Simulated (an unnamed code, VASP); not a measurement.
# La2O3 in two plane-wave programs, part 3 of 3

Aim: how closely do two programs agree when they are given the same cell, functional and k mesh? The cell is taken from a series of runs on this material, whose earlier steps may have relaxed, scaled, displaced or heated it; both programs get it as it stands.

VASP 6.6.1 and the unnamed code.

So far: Set-up; the unnamed code: zone-centre phonons, LDA; VASP: zone-centre phonons, LDA.

### 3. VASP: zone-centre phonons, LDA (continued)

Level of this step: LDA; plane waves and PAW (O, La) (VASP).

Numbers of over 12 decimals in the logs are rounded to 6 here.

OUTCAR, selected parts (step 3):

```text
ion  position               nearest neighbor table
   1  0.667  0.333  0.349-   4 2.37   5 2.37   5 2.37   5 2.37
   2  0.333  0.667  0.651-   5 2.37   4 2.37   4 2.37   4 2.37
   3  1.000  1.000  0.000-   4 2.68   5 2.68   4 2.68   5 2.68   5 2.68   4 2.68
   4  0.667  0.333  0.758-   1 2.37   2 2.37   2 2.37   2 2.37   3 2.68   3 2.68   3 2.68   5 3.62
                             5 3.62   5 3.62
   5  0.333  0.667  0.242-   2 2.37   1 2.37   1 2.37   1 2.37   3 2.68   3 2.68   3 2.68   4 3.62
                             4 3.62   4 3.62

  LATTYP: Found a hexagonal cell.
 ALAT       =     3.9607686785
 C/A-ratio  =     1.4608071559

 Subroutine GETGRP returns: Found 12 space group operations
 (whereof 12 operations were pure point group operations)

The static configuration has the point symmetry D_3d.

 Found     43 irreducible k-points:

   k-points           NKPTS =     43   k-points in BZ     NKDIM =     43   number of bands    NBANDS=     26

   dimension x,y,z NGX =    32 NGY =   32 NGZ =   48
   dimension x,y,z NGXF=    64 NGYF=   64 NGZF=   96

   ENCUT  =  600.0 eV  44.10 Ry    6.64 a.u.   7.91  7.91 11.56*2*pi/ulx,y,z

   NELECT =      40.0000    total number of electrons

 k-points in reciprocal lattice and weights: Automatic mesh
   0.00000000  0.00000000  0.00000000       0.003
   0.11111111  0.00000000  0.00000000       0.019
   0.22222222  0.00000000  0.00000000       0.019
   0.33333333  0.00000000  0.00000000       0.019
   0.44444444  0.00000000  0.00000000       0.019
   0.11111111  0.11111111  0.00000000       0.019
   0.22222222  0.11111111  0.00000000       0.037
   0.33333333  0.11111111  0.00000000       0.037
   0.44444444  0.11111111  0.00000000       0.019
[...]
0.33333333  0.22222222  0.50000000       0.037
   0.33333333  0.33333333  0.50000000       0.006

 average (electrostatic) potential at core
       1 -67.8993       2 -67.8993       3 -67.3201       4 -94.6058       5 -94.6058

 Eigenvectors and eigenvalues of the dynamical matrix
 ----------------------------------------------------

   1 f  =   13.237379 THz    83.172903 2PiTHz  441.551423 cm-1    54.745375 meV
             X         Y         Z           dx          dy          dz
      1.980384  1.143375  2.017796    -0.000000    0.000000    0.557589
     -0.000000  2.286751  3.768123    -0.000000    0.000000    0.557589
      1.980384  3.430126  0.000000     0.000000   -0.000000   -0.602542
      1.980384  1.143375  4.384196     0.000000   -0.000000   -0.086982
     -0.000000  2.286751  1.401723     0.000000   -0.000000   -0.086982

   2 f  =   11.564947 THz    72.664707 2PiTHz  385.765119 cm-1    47.828758 meV
             X         Y         Z           dx          dy          dz
      1.980384  1.143375  2.017796     0.000000   -0.000000   -0.694999
     -0.000000  2.286751  3.768123    -0.000000    0.000000    0.694999
      1.980384  3.430126  0.000000    -0.000000    0.000000   -0.000000
      1.980384  1.143375  4.384196     0.000000   -0.000000   -0.130294
     -0.000000  2.286751  1.401723    -0.000000    0.000000    0.130294

   3 f  =   11.517006 THz    72.363486 2PiTHz  384.165984 cm-1    47.630490 meV
             X         Y         Z           dx          dy          dz
      1.980384  1.143375  2.017796     0.468965    0.521099    0.000000
     -0.000000  2.286751  3.768123    -0.468965   -0.521099   -0.000000
      1.980384  3.430126  0.000000    -0.000000   -0.000000    0.000000
      1.980384  1.143375  4.384196     0.061773    0.068640    0.000000
     -0.000000  2.286751  1.401723    -0.061773   -0.068640   -0.000000

   4 f  =   11.517006 THz    72.363486 2PiTHz  384.165984 cm-1    47.630490 meV
             X         Y         Z           dx          dy          dz
      1.980384  1.143375  2.017796     0.521099   -0.468965    0.000000
     -0.000000  2.286751  3.768123    -0.521099    0.468965   -0.000000
      1.980384  3.430126  0.000000    -0.000000    0.000000   -0.000000
      1.980384  1.143375  4.384196     0.068640   -0.061773    0.000000
     -0.000000  2.286751  1.401723    -0.068640    0.061773   -0.000000

   5 f  =   10.810854 THz    67.926599 2PiTHz  360.611273 cm-1    44.710079 meV
             X         Y         Z           dx          dy          dz
      1.980384  1.143375  2.017796    -0.426943   -0.474405   -0.000000
     -0.000000  2.286751  3.768123    -0.426943   -0.474405    0.000000
      1.980384  3.430126  0.000000     0.247830    0.275381    0.000000
      1.980384  1.143375  4.384196     0.103702    0.115231   -0.000000
     -0.000000  2.286751  1.401723     0.103702    0.115231   -0.000000

   6 f  =   10.810854 THz    67.926599 2PiTHz  360.611273 cm-1    44.710079 meV
             X         Y         Z           dx          dy          dz
      1.980384  1.143375  2.017796     0.474405   -0.426943    0.000000
     -0.000000  2.286751  3.768123     0.474405   -0.426943    0.000000
      1.980384  3.430126  0.000000    -0.275381    0.247830    0.000000
      1.980384  1.143375  4.384196    -0.115231    0.103702    0.000000
     -0.000000  2.286751  1.401723    -0.115231    0.103702    0.000000

   7 f  =    6.096018 THz    38.302413 2PiTHz  203.341283 cm-1    25.211095 meV
             X         Y         Z           dx          dy          dz
      1.980384  1.143375  2.017796     0.000000    0.000000   -0.130294
     -0.000000  2.286751  3.768123     0.000000    0.000000    0.130294
      1.980384  3.430126  0.000000     0.000000    0.000000   -0.000000
      1.980384  1.143375  4.384196    -0.000000   -0.000000    0.694999
     -0.000000  2.286751  1.401723    -0.000000    0.000000   -0.694999

   8 f  =    6.092481 THz    38.280187 2PiTHz  203.223292 cm-1    25.196466 meV
             X         Y         Z           dx          dy          dz
      1.980384  1.143375  2.017796    -0.000000   -0.000000    0.374053
     -0.000000  2.286751  3.768123    -0.000000   -0.000000    0.374053
      1.980384  3.430126  0.000000    -0.000000   -0.000000    0.766604
      1.980384  1.143375  4.384196     0.000000    0.000000   -0.257377
     -0.000000  2.286751  1.401723     0.000000    0.000000   -0.257377

   9 f  =    5.757564 THz    36.175842 2PiTHz  192.051665 cm-1    23.811361 meV
             X         Y         Z           dx          dy          dz
      1.980384  1.143375  2.017796    -0.137617   -0.152908   -0.000000
     -0.000000  2.286751  3.768123    -0.137617   -0.152908   -0.000000
      1.980384  3.430126  0.000000    -0.602288   -0.669210   -0.000000
      1.980384  1.143375  4.384196     0.153109    0.170122    0.000000
     -0.000000  2.286751  1.401723     0.153109    0.170122   -0.000000

  10 f  =    5.757564 THz    36.175842 2PiTHz  192.051665 cm-1    23.811361 meV
             X         Y         Z           dx          dy          dz
      1.980384  1.143375  2.017796     0.152908   -0.137617   -0.000000
     -0.000000  2.286751  3.768123     0.152908   -0.137617   -0.000000
      1.980384  3.430126  0.000000     0.669210   -0.602288   -0.000000
      1.980384  1.143375  4.384196    -0.170122    0.153109   -0.000000
     -0.000000  2.286751  1.401723    -0.170122    0.153109    0.000000

  11 f  =    3.269814 THz    20.544850 2PiTHz  109.069267 cm-1    13.522860 meV
             X         Y         Z           dx          dy          dz
      1.980384  1.143375  2.017796    -0.061772   -0.068641    0.000000
     -0.000000  2.286751  3.768123     0.061772    0.068641    0.000000
      1.980384  3.430126  0.000000    -0.000000   -0.000000    0.000000
      1.980384  1.143375  4.384196     0.468959    0.521105    0.000000
     -0.000000  2.286751  1.401723    -0.468959   -0.521105    0.000000

  12 f  =    3.269814 THz    20.544850 2PiTHz  109.069267 cm-1    13.522860 meV
             X         Y         Z           dx          dy          dz
      1.980384  1.143375  2.017796     0.068641   -0.061772   -0.000000
     -0.000000  2.286751  3.768123    -0.068641    0.061772   -0.000000
      1.980384  3.430126  0.000000    -0.000000   -0.000000   -0.000000
      1.980384  1.143375  4.384196    -0.521105    0.468959    0.000000
     -0.000000  2.286751  1.401723     0.521105   -0.468959   -0.000000

  13 f/i=    0.002650 THz     0.016648 2PiTHz    0.088384 cm-1     0.010958 meV
             X         Y         Z           dx          dy          dz
      1.980384  1.143375  2.017796    -0.000000   -0.000000    0.221761
     -0.000000  2.286751  3.768123    -0.000000   -0.000000    0.221761
      1.980384  3.430126  0.000000    -0.000000   -0.000000    0.221949
      1.980384  1.143375  4.384196    -0.000000   -0.000000    0.652833
     -0.000000  2.286751  1.401723    -0.000000   -0.000000    0.652833

  14 f/i=    0.050487 THz     0.317217 2PiTHz    1.684051 cm-1     0.208796 meV
             X         Y         Z           dx          dy          dz
      1.980384  1.143375  2.017796    -0.191068    0.117614   -0.000000
     -0.000000  2.286751  3.768123    -0.191068    0.117614   -0.000000
      1.980384  3.430126  0.000000    -0.194477    0.119713   -0.000000
      1.980384  1.143375  4.384196    -0.554244    0.341171   -0.000000
     -0.000000  2.286751  1.401723    -0.554244    0.341171   -0.000000

  15 f/i=    0.050487 THz     0.317217 2PiTHz    1.684051 cm-1     0.208796 meV
             X         Y         Z           dx          dy          dz
      1.980384  1.143375  2.017796     0.117614    0.191068    0.000000
     -0.000000  2.286751  3.768123     0.117614    0.191068    0.000000
      1.980384  3.430126  0.000000     0.119713    0.194477    0.000000
      1.980384  1.143375  4.384196     0.341171    0.554244    0.000000
     -0.000000  2.286751  1.401723     0.341171    0.554244    0.000000

 MACROSCOPIC STATIC DIELECTRIC TENSOR IONIC CONTRIBUTION
 ------------------------------------------------------
          22.356463     0.000000     0.000000
           0.000000    22.356463    -0.000000
           0.000000    -0.000000    20.807843
 ------------------------------------------------------

 ELASTIC MODULI CONTR FROM IONIC RELAXATION (kBar)
 Direction    XX          YY          ZZ          XY          YZ          ZX
 --------------------------------------------------------------------------------
 XX        -363.0773    232.0110   -106.4718     -0.0000    177.5909      0.0000
 YY         232.0110   -363.0773   -106.4718     -0.0000   -177.5909     -0.0000
 ZZ        -106.4718   -106.4718   -552.4597     -0.0000      0.0000      0.0000
 XY          -0.0000     -0.0000     -0.0000   -297.5441     -0.0000    182.2996
 YZ         177.5909   -177.5909      0.0000     -0.0000   -115.8703     -0.0000
 ZX           0.0000     -0.0000      0.0000    182.2996     -0.0000   -120.0781
 --------------------------------------------------------------------------------

 PIEZOELECTRIC TENSOR IONIC CONTR  for field in x, y, z        (C/m^2)
          XX          YY          ZZ          XY          YZ          ZX
  --------------------------------------------------------------------------------
  x     0.00000    -0.00000    -0.00000     0.00000    -0.00000    -0.00000
  y     0.00000    -0.00000     0.00000     0.00000    -0.00000    -0.00000
  z    -0.00000     0.00000    -0.00000    -0.00000     0.00000     0.00000
```

### 4. Side by side

Known differences besides the potentials themselves: fixed occupations in the unnamed code, narrow Gaussian smearing in VASP; VASP's response is taken on the typed mesh, the unnamed code refines its own for the field response alone; the cutoff is 420 eV in the unnamed code and 600 eV in VASP; VASP's log shows a relativistic correction to its local exchange, the unnamed code's none. Total energies have different zeros and are not compared.

Compared:

```csv
quantity,unnamed code,VASP,difference
ε∞ xx,4.93,4.93,-0.02 %
ε∞ yy,4.93,4.93,-0.02 %
ε∞ zz,4.96,4.96,+0.03 %
Born charge of O1 (mean of the diagonal) (e),-2.76,-2.77,+0.01
Born charge of La4 (mean of the diagonal) (e),4.11,4.13,-0.02
optical mode 1 to 2 (cm⁻¹),107.9,109.1,-1.07 %
optical mode 3 to 4 (cm⁻¹),191.3,192.1,-0.38 %
optical mode 5 (cm⁻¹),203.3,203.2,+0.05 %
optical mode 6 (cm⁻¹),203.6,203.3,+0.12 %
optical mode 7 to 8 (cm⁻¹),361.4,360.6,+0.22 %
optical mode 9 to 10 (cm⁻¹),385.3,384.2,+0.30 %
optical mode 11 (cm⁻¹),386.2,385.8,+0.11 %
optical mode 12 (cm⁻¹),441.4,441.6,-0.03 %
```

Modes are paired by rising frequency, not by their patterns, so a pair may set unlike modes beside each other; they are those without the splitting of longitudinal modes.

### 5. Results

| Quantity | Value |
| --- | --- |
| r.m.s. difference of the optical zone-centre modes, each program's sorted by frequency (zone-centre phonons, LDA) | 0.82 cm⁻¹ |
| difference in optical mode 1 to 2 (zone-centre phonons, LDA) | -1.1 % |

**Reading.** The r.m.s. difference of the optical zone-centre modes, each program's sorted by frequency is 0.82 cm⁻¹ (zone-centre phonons, LDA). Among the rows given in per cent, the largest difference of the zone-centre phonons, LDA pair is in optical mode 1 to 2, -1.1 %. Such differences can come from data sets, numerical settings and the points named under the comparisons, not from the functional's error against experiment.

Measured cost of the runs behind these results (LDA, La2O3, 5 atoms, k-mesh 9×9×4), on shared hosts:

| program | run | cutoff | hardware | wall time |
| --- | --- | --- | --- | --- |
| VASP | DFPT phonons and dielectric response | 600 eV | 2 MPI ranks of Intel Xeon Platinum 8488C (Sapphire Rapids) | not given |
| unnamed code | DFPT phonons | 420 eV | 8 threads of Arm Neoverse N1 | 1.7 min |

[Lines on the potential files, build, host, timing and source positions are cut from VASP's logs without a mark.]

[Logs are printed without paths, hosts, clocks, repeated set-up lines and the standing remarks that a program may print on its own settings, such as how far it seeks lower states.]

[Hosts, paths, dates, database ids (printed as entryN), source tags and the programs' standing remarks are cut or masked in the printed files.]

[VASP runs that did not converge can be left out without a line of their own.]
